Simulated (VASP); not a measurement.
LiPb, 2 atoms in the cell. It takes space group Pm-3m (No. 221, cubic). The conventional cell has a = 3.576 Å, b = 3.576 Å, c = 3.576 Å, α = 90.00°, β = 90.00°, γ = 90.00°. Li (site symmetry m-3m) is surrounded by 8 Pb at 3.10 Å. Pb (site symmetry m-3m) is surrounded by 8 Li at 3.10 Å. 

```yaml
Program: VASP 6.6.1
Task: relaxation of cell and atoms
Functional: PBE
Dispersion: D3(BJ)
Potentials_or_basis: VASP PAW PBE potentials, release 64 (Li_sv, Pb_d)
Cutoff: 600 eV
k_mesh: 12 × 12 × 12
Occupations: gaussian, width 0.1 eV
Spin: no spin polarisation
Dipole_correction: no
Further_INCAR_settings: ALGO = Normal; EDIFF = 1e-06; IBRION = 2; EDIFFG = -0.005; NSW = 70; ISIF = 3
```

Potentials or basis: VASP PAW PBE potentials, release 64 (Li_sv, Pb_d).

Launch:

```console
$ cat potpaw_PBE.64/Li_sv/POTCAR potpaw_PBE.64/Pb_d/POTCAR > POTCAR
$ mpirun -np 1 vasp_std > vasp.out
```

Hardware: 1 thread of AMD EPYC 9R45 96-Core Processor (Zen 5), with other jobs on the host.

Task: How long does it take, and how much memory?

Result: It took 47 s on 1 thread of AMD EPYC 9R45 96-Core Processor (Zen 5) (shared host), peak memory 0.2 GiB. Counts: scf iterations 27, k points 84, ion steps 3.
